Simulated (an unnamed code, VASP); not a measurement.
# Zn (Zinc): VASP beside the unnamed code

One calculation is typed for both programs; each brings its own data sets. How far apart do they land? The structure shown comes from an earlier run, which isn't shown and may have moved the atoms alone.

Calculated with the unnamed code; plane waves, with VASP 6.6.1 beside it; LDA.

### Step 1. The starting structure

It takes space group P6_3/mmc (No. 194, hexagonal). The conventional cell has a = 2.563 Å, b = 2.563 Å, c = 4.785 Å, α = 90.00°, β = 90.00°, γ = 120.00°. Nearest to Zn lie 12 Zn at 2.56 to 2.81 Å.

As a file:

```cif
data_structure
_symmetry_space_group_name_H-M 'P 1'
_symmetry_Int_Tables_number 1
_cell_length_a 2.5632
_cell_length_b 2.5632
_cell_length_c 4.7850
_cell_angle_alpha 90.000
_cell_angle_beta 90.000
_cell_angle_gamma 120.000
_cell_volume 27.23
loop_
_atom_site_label
_atom_site_type_symbol
_atom_site_fract_x
_atom_site_fract_y
_atom_site_fract_z
_atom_site_occupancy
Zn1 Zn 0.33333 0.66667 0.25000 1
Zn2 Zn 0.66667 0.33333 0.75000 1
```

### Step 2. The unnamed code: elastic constants, LDA

The unnamed code runs on its default PAW (the set named soft_2) files.

Elastic constants are differences of stresses under small strains, so they test the stress and the mesh.

The input, input.yaml:

```yaml
crystal:
  lattice:
    - [2.5631997508, 0.0, 0.0]
    - [-1.2815998754, 2.2197960992, 0.0]
    - [0.0, 0.0, 4.7850308333]
  atoms:
    - { symbol: Zn, position: [0.3333333333, 0.6666666667, 0.25] }
    - { symbol: Zn, position: [0.6666666667, 0.3333333333, 0.75] }
kpoints:
  mp_grid: { grid: [24, 24, 12] }
hamiltonian:
  xc: lda
scf:
  occupations: { method: fermi_dirac, width: 0.15 }
output:
  forces: true
  stress: true
  eigenvalues: true
elastic:
  mode: relaxed_ion
  amplitude: 0.01
```

Run with:

```sh
$ dft run input.yaml --threads 8 --pin off --max-ram 14336MiB --backend cpu --events-out ev --progress --plain --runs-dir out
```

Numbers of over 12 decimals in the logs are rounded to 6 here.

What it wrote:

```text
band count auto-derived: 17 (N_el = 24.0; filled up to band 12; 16 by the electrons, moments and atoms)
Engine: dft, aarch64-unknown-linux-gnu
Pseudopotentials: kind: paw
Pseudopotential: Zn, paw, valence charge 12, recommended cutoff 420 eV (normal), Zn.paw
Functional definition: SPW92
  exchange = slater_x
  correlation = pw_c
Crystal: 2 atoms, lattice volume = 27.226 Å³
Basis set: ecut = 420 eV, 525 PW (Γ)
Bands: 17, of which v1, the nominal top of the filled ones, is band 12 counted from 1 (11 counted from 0)
Symmetry: 24 space group operations
Space group: P63/mmc (ITA 194), of the structure as read, at distance tolerance 3.0e-5 Å
k-points: 427 of 6912
Non-local potential: Zn, projectors of the file, l = 0: 2, l = 1: 2, l = 2: 3, l = 3: 1
PAW form: soft (Blöchl's): semilocal exchange-correlation on the pseudo side does not see the compensation charge
PAW frozen core: Zn, regenerated for the run's functional, and the local potential with it (the file was generated under x = pbe(κ = 0.804, μ = 0.219515), c = pbe(β = 0.066725))
PAW one-centre angular grid: Zn, 590 points (default); XC on 64 Gauss nodes
Initial density: superposition of atomic densities (neutral atoms: chi_scale 0, normalization atom), corrected by the library's trained network
Initial wavefunctions: pseudopotential atomic-orbital guess
Functional: x = slater, c = lda
SCF iter   1: F=—  HF=-6492.529232 eV  |F-HF|=—  |Δ(HF+E_count)|=         —  Δρ=6.22e-3  dr2=3.81e-3  ethr=1.77e-3  ⟨swp⟩=4.9  Hψ=34457  notcnv=0
preconditioner: auto → none  [metal: Δε(μ)=0.053 eV  Ē_g=14.920 eV  σ=0.150 eV  W_gap=0.09  n_scr=4 (ndim 8)  ℏωp=34.9 eV  f_vac=0.000  D(μ)=0.37/eV (n_scr^D=2)  sad-step TF]
SCF iter   2: F=—  HF=-6492.528754 eV  |F-HF|=—  |Δ(HF+E_count)|=   4.78e-4  Δρ=1.62e-3  dr2=4.21e-4  ethr=1.59e-5  ⟨swp⟩=2.0  Hψ=15323  notcnv=0
SCF iter   3: F=—  HF=-6492.528558 eV  |F-HF|=—  |Δ(HF+E_count)|=   1.96e-4  Δρ=1.39e-3  dr2=1.83e-4  ethr=1.75e-6  ⟨swp⟩=2.0  Hψ=12047  notcnv=0
SCF iter   4: F=—  HF=-6492.528544 eV  |F-HF|=—  |Δ(HF+E_count)|=   1.40e-5  Δρ=3.46e-4  dr2=1.18e-5  ethr=7.62e-7  ⟨swp⟩=1.0  Hψ=7192  notcnv=0
SCF iter   5: F=—  HF=-6492.528544 eV  |F-HF|=—  |Δ(HF+E_count)|=   4.35e-7  Δρ=5.18e-5  dr2=3.24e-7  ethr=4.93e-8  ⟨swp⟩=1.0  Hψ=7193  notcnv=0
SCF iter   6: F=—  HF=-6492.528544 eV  |F-HF|=—  |Δ(HF+E_count)|=   3.44e-8  Δρ=6.04e-6  dr2=3.77e-9  ethr=1.35e-9  ⟨swp⟩=1.5  Hψ=8839  notcnv=0
SCF iter   7: F=—  HF=-6492.528544 eV  |F-HF|=—  |Δ(HF+E_count)|=   1.20e-9  Δρ=3.00e-7  dr2=9.24e-12  ethr=1.57e-11  ⟨swp⟩=2.0  Hψ=10836  notcnv=0
SCF iter   8: F=—  HF=-6492.528544 eV  |F-HF|=—  |Δ(HF+E_count)|=  5.46e-12  Δρ=4.26e-8  dr2=2.25e-13  ethr=3.85e-14 (applied; sched 1.00e-12)  ⟨swp⟩=2.1  Hψ=11386  notcnv=0  defer=67
SCF iter   9: F=-6492.528544 eV  HF=-6492.528544 eV  |F-HF|=0.00e0  |Δ(HF+E_count)|=  9.09e-13  Δρ=3.17e-9  dr2=1.27e-15  ethr=1.00e-12  ⟨swp⟩=4.6  Hψ=25760  notcnv=0
SCF 1 converged in 9 iterations: F = -6492.528544 eV  dr2 = 1.27e-15
  greatest PAW one-centre occupation: 0.981 electrons in one spin orbital (limit 2), on the Zn atom at site 1 (counted from 0), in its partial waves of l = 2
Crystal: 2 atoms, lattice volume = 26.681 Å³
Symmetry: 8 space group operations
k-points: 1099 of 6912
Initial density: handed on by an earlier stage of this run
Initial wavefunctions: pseudopotential atomic-orbital guess (no wavefunctions were taken with the density)
iter 1 solved again at ethr=2.43e-3 eV; its pass at ethr=3.10e-3 eV (dr2=5.83e-1 eV) is discarded
SCF iter   1: F=—  HF=-6492.740026 eV  |F-HF|=—  |Δ(HF+E_count)|=         —  Δρ=7.93e-2  dr2=5.83e-1  ethr=2.43e-3  ⟨swp⟩=1.0  Hψ=114466  notcnv=0
preconditioner: auto → none  [metal: Δε(μ)=0.018 eV  Ē_g=14.491 eV  σ=0.150 eV  W_gap=0.03  n_scr=4 (ndim 8)  ℏωp=35.2 eV  f_vac=0.000  D(μ)=0.35/eV (n_scr^D=2)]
SCF iter   2: F=—  HF=-6492.588476 eV  |F-HF|=—  |Δ(HF+E_count)|=   1.52e-1  Δρ=2.67e-2  dr2=9.51e-2  ethr=2.43e-3  ⟨swp⟩=2.3  Hψ=37607  notcnv=0  defer=1
SCF iter   3: F=—  HF=-6492.524023 eV  |F-HF|=—  |Δ(HF+E_count)|=   6.45e-2  Δρ=1.69e-2  dr2=1.49e-2  ethr=3.96e-4  ⟨swp⟩=2.0  Hψ=45677  notcnv=0  defer=175
SCF iter   4: F=—  HF=-6492.519452 eV  |F-HF|=—  |Δ(HF+E_count)|=   4.57e-3  Δρ=3.03e-3  dr2=5.20e-4  ethr=6.21e-5  ⟨swp⟩=2.4  Hψ=33198  notcnv=0  defer=175
SCF iter   5: F=—  HF=-6492.520007 eV  |F-HF|=—  |Δ(HF+E_count)|=   5.55e-4  Δρ=5.43e-4  dr2=4.67e-5  ethr=2.17e-6  ⟨swp⟩=2.1  Hψ=30925  notcnv=0  defer=175
SCF iter   6: F=—  HF=-6492.520006 eV  |F-HF|=—  |Δ(HF+E_count)|=   9.60e-7  Δρ=3.09e-5  dr2=1.47e-7  ethr=1.95e-7  ⟨swp⟩=2.2  Hψ=30099  notcnv=0  defer=175
SCF iter   7: F=—  HF=-6492.520006 eV  |F-HF|=—  |Δ(HF+E_count)|=   1.28e-7  Δρ=2.02e-6  dr2=4.54e-10  ethr=6.11e-10  ⟨swp⟩=2.0  Hψ=31770  notcnv=0  defer=175
[...]
SCF iter   8: F=—  HF=-6492.527231 eV  |F-HF|=—  |Δ(HF+E_count)|=  1.34e-10  Δρ=1.75e-7  dr2=1.91e-11  ethr=2.01e-12  ⟨swp⟩=2.5  Hψ=52136  notcnv=0
SCF iter   9: F=—  HF=-6492.527231 eV  |F-HF|=—  |Δ(HF+E_count)|=  5.46e-12  Δρ=3.86e-8  dr2=2.31e-13  ethr=7.95e-14 (applied; sched 1.00e-12)  ⟨swp⟩=2.5  Hψ=52137  notcnv=0
[...]
relax step   3: F+E_penalty+E_count = -6492.52723340 eV  Δ(F+E_penalty+E_count) = -5.136e-9 eV  max|allowed force component| = 3.145e-7 eV/Å  Δτ_max = 0.0000 Å  (5 SCF iters, accepted)
iter 1 solved again at ethr=1.00e-12 eV; its pass at ethr=3.10e-3 eV (dr2=1.18e-14 eV) is discarded
SCF iter   1: F=—  HF=-6492.527233 eV  |F-HF|=—  |Δ(HF+E_count)|=         —  Δρ=7.53e-9  dr2=7.08e-15  ethr=1.00e-12  ⟨swp⟩=2.5  Hψ=175384  notcnv=0
SCF iter   2: F=-6492.527233 eV  HF=-6492.527233 eV  |F-HF|=9.09e-13  |Δ(HF+E_count)|=  3.64e-12  Δρ=3.62e-9  dr2=1.74e-15  ethr=1.00e-12  ⟨swp⟩=4.1  Hψ=98628  notcnv=0
SCF 36 converged in 2 iterations: F = -6492.527233 eV  dr2 = 1.74e-15
SCF converged after 9 iterations
Free energy (F): -6492.528544 eV
Harris-Foulkes:  -6492.528544 eV  (|F-HF|=0.00e0)
Internal energy: -6492.500197 eV  (E = F + TS)
E sigma→0 (E₀):  -6492.514371 eV
Entropy (-TS):   -0.028347 eV (-14.173 meV/atom)
Fermi energy:    12.400860 eV
--- Per-component energies (eV) ---
  E_band       = 121.198811
  E_kinetic    = 265.334459
  E_local      = -2937.421247  (includes V_loc(G=0)·N_el)
  E_nonlocal   = 1225.273874
  E_hartree    = 1230.823876
  E_xc         = -273.918942
  E_vxc        = -110.581266  (∫ρ·V_xc dr)
  E_paw        = -3504.739122  (= ΣΔE_a)
  E_vpaw       = -783.054031  (= ΣTr[D̂ρ^β])
  E_aug_tail   = -0.000732  (compensation charges beyond the density's cutoff)
  E_ewald      = -2500.966645
  E_core_change = 3.114283  (= ΣΔE_core)
  E_smearing   = -0.028347  (= −TS)
  E_closure    = 0.000000  (closes the sum)
  Σ components = -6492.528544   (vs F -6492.528544, Δ=0.00e0)
--- Forces (eV/Å), atoms counted from 1 ---
  atom   1  Zn    -0.00000000     0.00000000     0.00000000
  atom   2  Zn    -0.00000000    -0.00000000    -0.00000000
  max |Σ_I F_I| component: 3.70e-17 eV/Å
--- Stress (GPa, compression-positive) ---
        0.001491       0.000000       0.000000
        0.000000       0.001491       0.000000
        0.000000       0.000000      -0.000324
  P = ⅓ Tr σ = 0.0009 GPa (0.009 kbar)
--- Band table (eV; the first three rows and the last of 427) ---
  k-point 0: bands = [... 8 lower, 4.8410, 5.0920, 5.0920, 8.1871, 9.3338, 26.6460, 30.5141, 31.2022, ... 1 higher]
  k-point 1: bands = [... 8 lower, 4.8470, 5.0890, 5.0890, 7.5375, 10.0837, 25.7871, 31.2481, 31.2481, ... 1 higher]
  k-point 2: bands = [... 8 lower, 4.8640, 5.0800, 5.0800, 6.6262, 11.2981, 24.1504, 31.3839, 31.3839, ... 1 higher]
  k-point 426: bands = [... 8 lower, 5.0788, 5.0788, 13.3530, 13.3530, 14.2961, 14.2961, 14.9587, 14.9587, ... 1 higher]
--- Elastic constants: 3 strain directions × 4 members + reference (group order 24) ---
  dense FFT box of the reference and of every strained cell: 18×18×36
  strains applied: 11, 33, 23; error gains: componentwise 1.00 (the most a stress slope's error grows in a printed constant), spectral 1.41 (1 for all six strains in a standard setting)
  C = ∂σ_k/∂η_j (tension-positive GPa; Voigt order 11 22 33 23 13 12):
       226.175     64.603     66.891     -0.000      0.000     -0.000
        64.603    226.175     66.891     -0.000      0.000      0.000
        66.923     66.923     91.996     -0.000      0.000      0.000
         0.000     -0.000      0.000     38.435      0.000     -0.000
         0.000     -0.000      0.000     -0.000     38.435     -0.000
         0.000      0.000     -0.000     -0.000      0.000     80.786
  reference stress σ⁰ (GPa):     -0.001     -0.001      0.000     -0.000     -0.000     -0.000
  C* (energy form; C + prestress term) asymmetry max|C*_kj − C*_jk| = 3.340e-2 GPa — a small one proves nothing (zero by symmetry where the batch's group is 432, −43m or m−3m); a large one is finite-difference/SCF noise where every solve meets its electron count
  moduli (Voigt/Reuss/Hill, GPa): K = 104.58/85.92/95.25   G = 54.59/44.62/49.61   E = 126.81   ν = 0.278
  mechanically stable: yes (min eigenvalue of sym C = 38.44 GPa)
  strain η (Voigt 11):  stress-route row diagonal C_11 = 226.17 GPa, energy-path curvature d²(F+E_count+ΔE)/dδ²/Ω₀ = 226.22 GPa
    cells at ±δ against ±2δ: C31 67.22 and 68.09 GPa, apart by 0.39 % of the column's largest entry
         δ    σ_11 (GPa)             F (eV)   n_scf  n_hpsi   n_pw
    -2.000e-2      -5.2498       -6492.5200117       2  186129    542   relax 3 steps, max|allowed force component| 7.06e-6 eV/Å
    -1.000e-2      -2.4544       -6492.5265134       2  181898    568   relax 2 steps, max|allowed force component| 9.09e-6 eV/Å
     1.000e-2       2.0673       -6492.5267302       2  184744    572   relax 2 steps, max|allowed force component| 4.88e-5 eV/Å
     2.000e-2       3.7834       -6492.5217153       2  189057    578   relax 3 steps, max|allowed force component| 5.87e-7 eV/Å
  strain η (Voigt 33):  stress-route row diagonal C_33 = 92.00 GPa, energy-path curvature d²(F+E_count+ΔE)/dδ²/Ω₀ = 92.13 GPa
    cells at ±δ against ±2δ: C33 91.47 and 89.88 GPa, apart by 1.72 % of the column's largest entry
         δ    σ_33 (GPa)             F (eV)   n_scf  n_hpsi   n_pw
    -2.000e-2      -1.8663       -6492.5253805       8  153912    550   relax 0 steps, max|allowed force component| 1.20e-16 eV/Å
    -1.000e-2      -0.9304       -6492.5277533       6  144665    568   relax 0 steps, max|allowed force component| 2.87e-16 eV/Å
     1.000e-2       0.8990       -6492.5277701       6  156522    568   relax 0 steps, max|allowed force component| 4.53e-16 eV/Å
     2.000e-2       1.7290       -6492.5255247       7  131183    568   relax 0 steps, max|allowed force component| 2.87e-16 eV/Å
  strain η (Voigt 23):  stress-route row diagonal C_44 = 38.44 GPa, energy-path curvature d²(F+E_count+ΔE)/dδ²/Ω₀ = 38.47 GPa
    cells at ±δ against ±2δ: C44 38.47 and 38.58 GPa, apart by 0.28 % of the column's largest entry
         δ    σ_23 (GPa)             F (eV)   n_scf  n_hpsi   n_pw
    -2.000e-2      -0.7715       -6492.5272334       2  302416    564   relax 4 steps, max|allowed force component| 2.22e-6 eV/Å
    -1.000e-2      -0.3847       -6492.5282159       2  307459    568   relax 2 steps, max|allowed force component| 7.32e-6 eV/Å
     1.000e-2       0.3847       -6492.5282159       2  301546    568   relax 4 steps, max|allowed force component| 1.97e-8 eV/Å
     2.000e-2       0.7715       -6492.5272334       2  303040    564   relax 3 steps, max|allowed force component| 3.14e-7 eV/Å
```

The job ended after 3.4 min (8 threads of Arm Neoverse N1, shared host; peak memory 1.1 GiB).

In the SCF lines HF is the Harris–Foulkes energy and dr2 the Hartree energy of the density residual, in eV; the loop may stop once dr2 is under the threshold and the program's other checks hold. Hψ counts applications of the Hamiltonian.

(Part 1 of 2 ends here.)

[Lines on the potential files, build, host, timing and source positions are cut from VASP's logs without a mark.]

[Logs are printed without paths, hosts, clocks, repeated set-up lines and the standing remarks that a program may print on its own settings, such as how far it seeks lower states.]

[Hosts, paths, dates, database ids (printed as entryN), source tags and the programs' standing remarks are cut or masked in the printed files.]

[VASP runs that did not converge can be left out without a line of their own.]
